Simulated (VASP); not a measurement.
# MgSi16C16 (a cell with a defect) in VASP: relaxation of the atoms with PBE

Aim: the relaxation of the atoms of MgSi16C16 (a cell with a defect) with PBE.

All numbers are computed with VASP 6.6.1; they aren't measurements. Logs are shortened: lines on timing, memory, paths and dates and some standing lists are left out, and cuts for length are marked.

### Step 1. The cell of the first run

The cell holds a defect, 33 atoms: a = 6.188 Å, b = 6.188 Å, c = 10.129 Å, α = 90.00°, β = 90.00°, γ = 120.00°.

### Step 2. Relaxation of the atoms, PBE

INCAR

```
SYSTEM = MgSi16C16
ALGO = Normal ; EDIFF = 1E-7
EDIFFG = -0.03 ; ENCUT = 520
GGA = PE ; GGA_COMPAT = .False.
IBRION = 2 ; ISIF = 2
ISMEAR = -1 ; LASPH = .True.
LCHARG = .False. ; LREAL = Auto
LWAVE = .False. ; NELECT = 128.0
NELM = 120 ; NELMIN = 4
NSW = 100 ; PREC = Accurate
SIGMA = 0.01
```

KPOINTS

```
Automatic mesh
0
Gamma
  1 1 1
  0.25 0.25 0.25
```

POSCAR

```
MgSi16C16
1.0
    6.1879230300      0.0000000600      0.0000000000
   -3.0939615600      5.3588985100      0.0000000000
    0.0000000000      0.0000000000     10.1287833600
Si C Mg
16 16 1
Direct
    0.3333333300      0.1666666700      0.9378448600
    0.1666666700      0.3333333300      0.4378448600
    0.0000000000      0.0000000000      0.6879001300
    0.0000000000      0.0000000000      0.1879001300
    0.3333333300      0.6666666700      0.9378448600
    0.1666666700      0.8333333300      0.4378448600
    0.0000000000      0.5000000000      0.6879001300
    0.0000000000      0.5000000000      0.1879001300
    0.8333333300      0.1666666700      0.9378448600
    0.6666666700      0.3333333300      0.4378448600
    0.5000000000      0.0000000000      0.6879001300
    0.5000000000      0.0000000000      0.1879001300
    0.8333333300      0.6666666700      0.9378448600
    0.6666666700      0.8333333300      0.4378448600
    0.5000000000      0.5000000000      0.6879001300
    0.5000000000      0.5000000000      0.1879001300
    0.3333333300      0.1666666700      0.7498071200
    0.1666666700      0.3333333300      0.2498071200
    0.0000000000      0.0000000000      0.5004468900
    0.0000000000      0.0000000000      0.0004468900
    0.3333333300      0.6666666700      0.7498071200
    0.1666666700      0.8333333300      0.2498071200
    0.0000000000      0.5000000000      0.5004468900
    0.0000000000      0.5000000000      0.0004468900
    0.8333333300      0.1666666700      0.7498071200
    0.6666666700      0.3333333300      0.2498071200
    0.5000000000      0.0000000000      0.5004468900
    0.5000000000      0.0000000000      0.0004468900
    0.8333333300      0.6666666700      0.7498071200
    0.6666666700      0.8333333300      0.2498071200
    0.5000000000      0.5000000000      0.5004468900
    0.5000000000      0.5000000000      0.0004468900
    0.1666670000      0.3333330000      0.8438220000
```

Potentials or basis: VASP PAW PBE potentials, release 64 (Si, C, Mg).

Launch:

```sh
$ cat potpaw_PBE.64/Si/POTCAR potpaw_PBE.64/C/POTCAR potpaw_PBE.64/Mg/POTCAR > POTCAR
$ mpirun -np 1 vasp_std > vasp.out
```

OUTCAR:

```text
SYSTEM = MgSi16C16
   EDIFF = 1E-7
   EDIFFG = -0.03
   ENCUT = 520
   GGA = PE
   IBRION = 2
   ISIF = 2
   ISMEAR = -1
   LASPH = .True.
   LREAL = Auto
   NELECT = 128.0
   NELM = 120
   NELMIN = 4
   NSW = 100
   PREC = Accurate

 ion  position               nearest neighbor table
   1  0.333  0.167  0.938-  32 1.90  20 1.90  28 1.90  17 1.90  33 2.02   5 3.09   5 3.09   9 3.09
                             9 3.09  13 3.09  13 3.09  15 3.10   3 3.10  11 3.10  16 3.10   4 3.10
   2  0.167  0.333  0.438-  19 1.90  31 1.90  23 1.90  18 1.90   6 3.09   6 3.09  10 3.09  10 3.09
                            14 3.09  14 3.09   4 3.10  16 3.10   8 3.10   3 3.10  15 3.10   7 3.10
   3  0.000  0.000  0.688-  29 1.89  17 1.89  25 1.89  19 1.90  33 2.38   7 3.09   7 3.09  11 3.09
                            11 3.09  15 3.09  15 3.09  13 3.10   1 3.10   9 3.10   2 3.10  14 3.10
   4  0.000  0.000  0.188-  18 1.89  30 1.89  22 1.89  20 1.90   8 3.09   8 3.09  12 3.09  12 3.09
                            16 3.09  16 3.09   2 3.10  14 3.10   6 3.10  13 3.10   1 3.10   9 3.10
   5  0.333  0.667  0.938-  28 1.90  24 1.90  32 1.90  21 1.90  33 2.02   1 3.09   1 3.09  13 3.09
                            13 3.09   9 3.09   9 3.09  11 3.10   7 3.10  15 3.10  12 3.10   8 3.10
   6  0.167  0.833  0.438-  23 1.90  27 1.90  19 1.90  22 1.90   2 3.09   2 3.09  14 3.09  14 3.09
                            10 3.09  10 3.09   8 3.10  12 3.10   4 3.10   7 3.10  11 3.10   3 3.10
   7  0.000  0.500  0.688-  25 1.89  21 1.89  29 1.89  23 1.90  33 2.38   3 3.09   3 3.09  15 3.09
                            15 3.09  11 3.09  11 3.09   9 3.10   5 3.10  13 3.10   6 3.10  10 3.10
   8  0.000  0.500  0.188-  22 1.89  26 1.89  18 1.89  24 1.90   4 3.09   4 3.09  16 3.09  16 3.09
                            12 3.09  12 3.09   6 3.10  10 3.10   2 3.10   9 3.10   5 3.10  13 3.10
   9  0.833  0.167  0.938-  24 1.90  28 1.90  20 1.90  25 1.90  33 2.02  13 3.09  13 3.09   1 3.09
[... 17 lines left out ...]
  19  0.000  0.000  0.500-   2 1.90  14 1.90   6 1.90   3 1.90
  20  0.000  0.000  0.000-  13 1.90   1 1.90   9 1.90   4 1.90  33 2.39
  21  0.333  0.667  0.750-  11 1.89   7 1.89  15 1.89   5 1.90  33 2.02
  22  0.167  0.833  0.250-   8 1.89  12 1.89   4 1.89   6 1.90
  23  0.000  0.500  0.500-   6 1.90  10 1.90   2 1.90   7 1.90
  24  0.000  0.500  0.000-   9 1.90   5 1.90  13 1.90   8 1.90  33 2.39
  25  0.833  0.167  0.750-   7 1.89  11 1.89   3 1.89   9 1.90  33 2.02
  26  0.667  0.333  0.250-  12 1.89   8 1.89  16 1.89  10 1.90
  27  0.500  0.000  0.500-  10 1.90   6 1.90  14 1.90  11 1.90
  28  0.500  0.000  0.000-   5 1.90   9 1.90   1 1.90  12 1.90
  29  0.833  0.667  0.750-   3 1.89  15 1.89   7 1.89  13 1.90
  30  0.667  0.833  0.250-  16 1.89   4 1.89  12 1.89  14 1.90
  31  0.500  0.500  0.500-  14 1.90   2 1.90  10 1.90  15 1.90
  32  0.500  0.500  0.000-   1 1.90  13 1.90   5 1.90  16 1.90  33 2.39
  33  0.167  0.333  0.844-  17 2.02  21 2.02  25 2.02   1 2.02   5 2.02   9 2.02   3 2.38  15 2.38
                             7 2.38  20 2.39  32 2.39  24 2.39

  LATTYP: Found a hexagonal cell.
 ALAT       =     6.1879230300
 C/A-ratio  =     1.6368631786

  Lattice vectors:

 A1 = (   6.1879230300,   0.0000000600,   0.0000000000)
 A2 = (  -3.0939615600,   5.3588985100,   0.0000000000)
 A3 = (   0.0000000000,   0.0000000000,  10.1287833600)

Analysis of symmetry for initial positions (statically):
=====================================================================
 Subroutine PRICEL returns:
 Original cell was already a primitive cell.

 Routine SETGRP: Setting up the symmetry group for a
 hexagonal supercell.

 Subroutine GETGRP returns: Found  6 space group operations
 (whereof  2 operations were pure point group operations)
 out of a pool of 24 trial point group operations.

The static configuration has the point symmetry C_1h.
 The point group associated with its full space group is C_3v.

Analysis of symmetry for dynamics (positions and initial velocities):
=====================================================================
 Subroutine PRICEL returns:
 Original cell was already a primitive cell.

 Routine SETGRP: Setting up the symmetry group for a
 hexagonal supercell.

 Subroutine GETGRP returns: Found  6 space group operations
 (whereof  2 operations were pure point group operations)
 out of a pool of 24 trial point group operations.

The dynamic configuration has the point symmetry C_1h.
 The point group associated with its full space group is C_3v.

 Subroutine INISYM returns: Found  6 space group operations
 (whereof  2 operations are pure point group operations),
 and found     1 'primitive' translations

----------------------------------------------------------------------------------------

                                     Primitive cell
[... 105 lines left out ...]

 Found      1 irreducible k-points:

 Following reciprocal coordinates:
            Coordinates               Weight
  0.250000  0.250000  0.250000     12.000000
   k-points           NKPTS =      1   k-points in BZ     NKDIM =      1   number of bands    NBANDS=     81
   number of dos      NEDOS =    301   number of ions     NIONS =     33
   total plane-waves  NPLWV = 184320
   dimension x,y,z NGX =    48 NGY =   48 NGZ =   80
   dimension x,y,z NGXF=    96 NGYF=   96 NGZF=  160
   ions per type =              16  16   1
   NGX,Y,Z   is equivalent  to a cutoff of  12.90, 12.90, 13.13 a.u.
   NGXF,Y,Z  is equivalent  to a cutoff of  25.79, 25.79, 26.26 a.u.
 SYSTEM =  MgSi16C16
   PREC   = accura    normal or accurate (medium, high low for compatibility)
   ISTART =      0    job   : 0-new  1-cont  2-samecut
   ICHARG =      2    charge: 1-file 2-atom 10-const
   ISPIN  =      1    spin polarized calculation?
   LNONCOLLINEAR =      F non collinear calculations
   LSORBIT =      F    spin-orbit coupling
   LASPH  =      T    aspherical Exc in radial PAW
   ENCUT  =  520.0 eV  38.22 Ry    6.18 a.u.  11.51 11.51 18.83*2*pi/ulx,y,z
   NELM   =    120;   NELMIN=  4; NELMDL= -5     # of ELM steps
   EDIFF  = 0.1E-06   stopping-criterion for ELM
   LREAL  =      T    real-space projection
   EDIFFG = -.3E-01   stopping-criterion for IOM
   NSW    =    100    number of steps for IOM
   IBRION =      2    ionic relax: 0-MD 1-quasi-New 2-CG
   NFREE  =      1    steps in history (QN), initial steepest desc. (CG)
   ISIF   =      2    stress and relaxation
   ISYM   =      2    0-nonsym 1-usesym 2-fastsym
   POTIM  = 0.5000    time-step for ionic-motion
   TEBEG  =    0.0;   TEEND  =   0.0 temperature during run
   PSTRESS=    0.0 pullay stress
   NELECT =     128.0000    total number of electrons
   NUPDOWN=      -1.0000    fix difference up-down
   EMIN   =  10.00;   EMAX   =-10.00  energy-range for DOS
   EFERMI =   0.00;   METHOD = LEGACY
   ISMEAR =    -1;   SIGMA  =   0.01  broadening in eV -4-tet -1-fermi 0-gaus
   EFERMI_NEDOS =   21; number of points for ismear=-14 and -15
   IALGO  =     38    algorithm
   IMIX   =      4    mixing-type and parameters
     AMIX     =   0.40;   BMIX     =  1.00
     AMIX_MAG =   1.60;   BMIX_MAG =  1.00
  volume/ion in A,a.u.               =      10.18        68.68
  Fermi-wavevector in a.u.,A,eV,Ry     =   1.186913  2.242940 19.167379  1.408763
  Thomas-Fermi vector in A             =   2.323076
   LORBIT       =      0    0 simple, 1 ext, 2 COOP (PROOUT), +10 PAW based schemes
   GGA     = PE    functional components
   LHFCALC =     F    Hartree Fock is set to
   AEXX    =    0.0000 exact exchange contribution
   IVDW    =     0    specifies the selected vdW correction
   LEPSILON=     F    determine dielectric tensor
   LRPA    =     F    only Hartree local field effects (RPA)
 conjugate gradient relaxation of ions
 non-spin polarized calculation
  energy-cutoff  :      520.00
  volume of cell :      335.88
 maximum number of plane-waves:      9024
 NGX is ok and might be reduce to    48
   NGX = 23   NGY = 23   NGZ = 37

--------------------------------------- Ionic step        1  -------------------------------------------

 number of electron     128.0000005 magnetization

 Free energy of the ion-electron system (eV)
  ---------------------------------------------------
  ext. energy  EPLUGINS =         0.00000000
  ---------------------------------------------------
  free energy    TOTEN  =      -259.34859399 eV

  energy without entropy =     -259.34859399  energy(sigma->0) =     -259.34859399

------------------------ aborting loop because EDIFF is reached ----------------------------------------

  FORCE on cell =-STRESS in cart. coord.  units (eV):
  Direction    XX          YY          ZZ          XY          YZ          ZX
  --------------------------------------------------------------------------------------
  -------------------------------------------------------------------------------------
  Total       -6.9434506     -6.9434506     -3.1422857     -0.0000000      0.0000000      0.0000000
  in kB      -33.1213639    -33.1213639    -14.9892028     -0.0000000      0.0000000      0.0000000
  external PRESSURE =     -27.0773102 kB  Pullay stress =       0.0000000 kB
[... 182 lines left out ...]
  FREE ENERGIE OF THE ION-ELECTRON SYSTEM (eV)
  ---------------------------------------------------
  free  energy   TOTEN  =      -261.9248202566 eV

  energy  without entropy=     -261.9248202566  energy(sigma->0) =     -261.92482026

[... ionic steps 4 to 13 ...]

--------------------------------------- Ionic step       14  -------------------------------------------

 number of electron     128.0000002 magnetization

------------------------ aborting loop because EDIFF is reached ----------------------------------------
[... 129 lines left out ...]
--------------------------------------- Ionic step       16  -------------------------------------------

 number of electron     128.0000002 magnetization

 Free energy of the ion-electron system (eV)
  ---------------------------------------------------
  ext. energy  EPLUGINS =         0.00000000
  ---------------------------------------------------
  free energy    TOTEN  =      -262.39467503 eV

  energy without entropy =     -262.39467503  energy(sigma->0) =     -262.39467503

 E-fermi :   7.8807     XC(G=0): -11.3801

 val. band max:        7.6307371163   @ k =   0.2500   0.2500   0.2500
 cond. band min:      11.6067210387   @ k =   0.2500   0.2500   0.2500
 fundamental gap:      3.9759839224
 Fermi energy:         7.8807307574

 k-point     1 :       0.2500    0.2500    0.2500
  band No.  band energies     occupation
      1      -6.4842      2.00000
      2      -5.8107      2.00000
      3      -5.4897      2.00000
      4      -5.3186      2.00000
      5      -4.7992      2.00000
      6      -4.6888      2.00000
[... 68 lines left out ...]
     75      13.7246      0.00000
     76      13.7471      0.00000
 [bands above 76 left out]

------------------------ aborting loop because EDIFF is reached ----------------------------------------

  FORCE on cell =-STRESS in cart. coord.  units (eV):
  Direction    XX          YY          ZZ          XY          YZ          ZX
  --------------------------------------------------------------------------------------
  -------------------------------------------------------------------------------------
  Total      -12.7109950    -12.7109950     -4.1646387     -0.0000000      0.0000000      0.0000000
  in kB      -60.6334684    -60.6334684    -19.8659890     -0.0000001      0.0000000      0.0000000
  external PRESSURE =     -47.0443086 kB  Pullay stress =       0.0000000 kB
[... 48 lines left out ...]
  FREE ENERGIE OF THE ION-ELECTRON SYSTEM (eV)
  ---------------------------------------------------
  free  energy   TOTEN  =      -262.3946750294 eV

  energy  without entropy=     -262.3946750293  energy(sigma->0) =     -262.39467503

 reached required accuracy - stopping structural energy minimisation
```

Wall time 17 min (1 thread of Intel Xeon 8259CL, shared host); peak memory 0.49 GiB.

Results:

| Item | Value |
| --- | --- |
| Free energy | -262.3947 eV |
| Energy gained by relaxing | 92.3 meV/atom |
| Ionic steps | 16 |
| Largest force after relaxing | 0.029 eV/Å |

Forces on the atoms (eV/Å):
```
Si   0.025 -0.014 -0.005
Si   0.000  0.000 -0.003
Si   0.000  0.002  0.007
Si   0.000  0.013 -0.012
Si   0.000  0.029 -0.005
Si   0.003  0.001  0.005
Si   0.001 -0.001  0.007
Si   0.011 -0.006 -0.012
Si  -0.025 -0.014 -0.005
Si   0.000 -0.003  0.005
Si   0.000  0.000  0.025
Si   0.000  0.000  0.024
Si   0.000  0.000 -0.010
Si  -0.003  0.001  0.005
Si  -0.001 -0.001  0.007
Si  -0.011 -0.006 -0.012
C   -0.005  0.003  0.019
C    0.000  0.000 -0.021
C    0.000 -0.009 -0.009
C    0.000 -0.006 -0.005
C    0.000 -0.006  0.019
C    0.009  0.005  0.009
C   -0.008  0.005 -0.009
C   -0.005  0.003 -0.005
C    0.005  0.003  0.019
C    0.000 -0.010  0.009
C    0.000  0.000  0.000
C    0.000  0.000 -0.011
C    0.000  0.000 -0.026
C   -0.009  0.005  0.009
C    0.008  0.005 -0.009
C    0.005  0.003 -0.005
Mg   0.000  0.000 -0.002
```

The path:
| step | energy change (eV) | largest force (eV/Å) | pressure (GPa) |
| --- | --- | --- | --- |
| 1 | 0.0000 | 8.5148 | -2.71 |
| 2 | 6.5061 | 21.2457 | 1.76 |
| 3 | -2.5762 | 2.5045 | -4.20 |
| 4 | -2.5774 | 2.4207 | -4.20 |
| 5 | -2.8994 | 1.1717 | -4.49 |
| 6 | -2.9057 | 0.9873 | -4.49 |
| 7 | -3.0213 | 0.5604 | -4.68 |
| 8 | -3.0219 | 0.5683 | -4.67 |
| 9 | -3.0382 | 0.2282 | -4.70 |
| 10 | -3.0399 | 0.1936 | -4.69 |
| 11 | -3.0446 | 0.0713 | -4.69 |
| 12 | -3.0446 | 0.0734 | -4.69 |
| 13 | -3.0456 | 0.0620 | -4.70 |
| 14 | -3.0456 | 0.0623 | -4.70 |
| 15 | -3.0461 | 0.0398 | -4.71 |
| 16 | -3.0461 | 0.0294 | -4.70 |

Final structure:
```
Si C Mg
1.0
     6.18792    0.00000    0.00000
    -3.09396    5.35890    0.00000
     0.00000    0.00000   10.12878
Si C Mg
16 16 1
Direct
  0.34557 0.15443 0.94901
  0.16667 0.33333 0.43594
  0.99291 0.98582 0.67860
  0.00041 0.00081 0.18958
  0.34557 0.69115 0.94901
  0.16606 0.83303 0.43559
  0.99291 0.50709 0.67860
  0.00041 0.49959 0.18958
  0.80885 0.15443 0.94901
  0.66697 0.33394 0.43559
  0.50000 0.00000 0.68207
  0.50000 0.00000 0.20090
  0.83333 0.66667 0.93604
  0.66697 0.83303 0.43559
  0.51418 0.50709 0.67860
  0.49919 0.49959 0.18958
  0.33707 0.16293 0.75005
  0.16667 0.33333 0.24957
  0.99989 0.99978 0.49737
  0.00106 0.00212 0.99947
  0.33707 0.67415 0.75005
  0.16426 0.83213 0.24995
  0.99989 0.50011 0.49737
  0.00106 0.49894 0.99947
  0.82585 0.16293 0.75005
  0.66787 0.33574 0.24995
  0.50000 0.00000 0.49816
  0.50000 0.00000 0.01558
  0.83333 0.66667 0.74959
  0.66787 0.83213 0.24995
  0.50022 0.50011 0.49737
  0.49788 0.49894 0.99947
  0.16667 0.33333 0.83509
```

Caveat: the k points lie up to 1.17 Å⁻¹ apart, too coarse for converged energies, forces and pressures; the cell carries a net charge on a neutralising background, which shifts energy and pressure; the cell is charged against a uniform background, so pressure and absolute levels hang on convention.
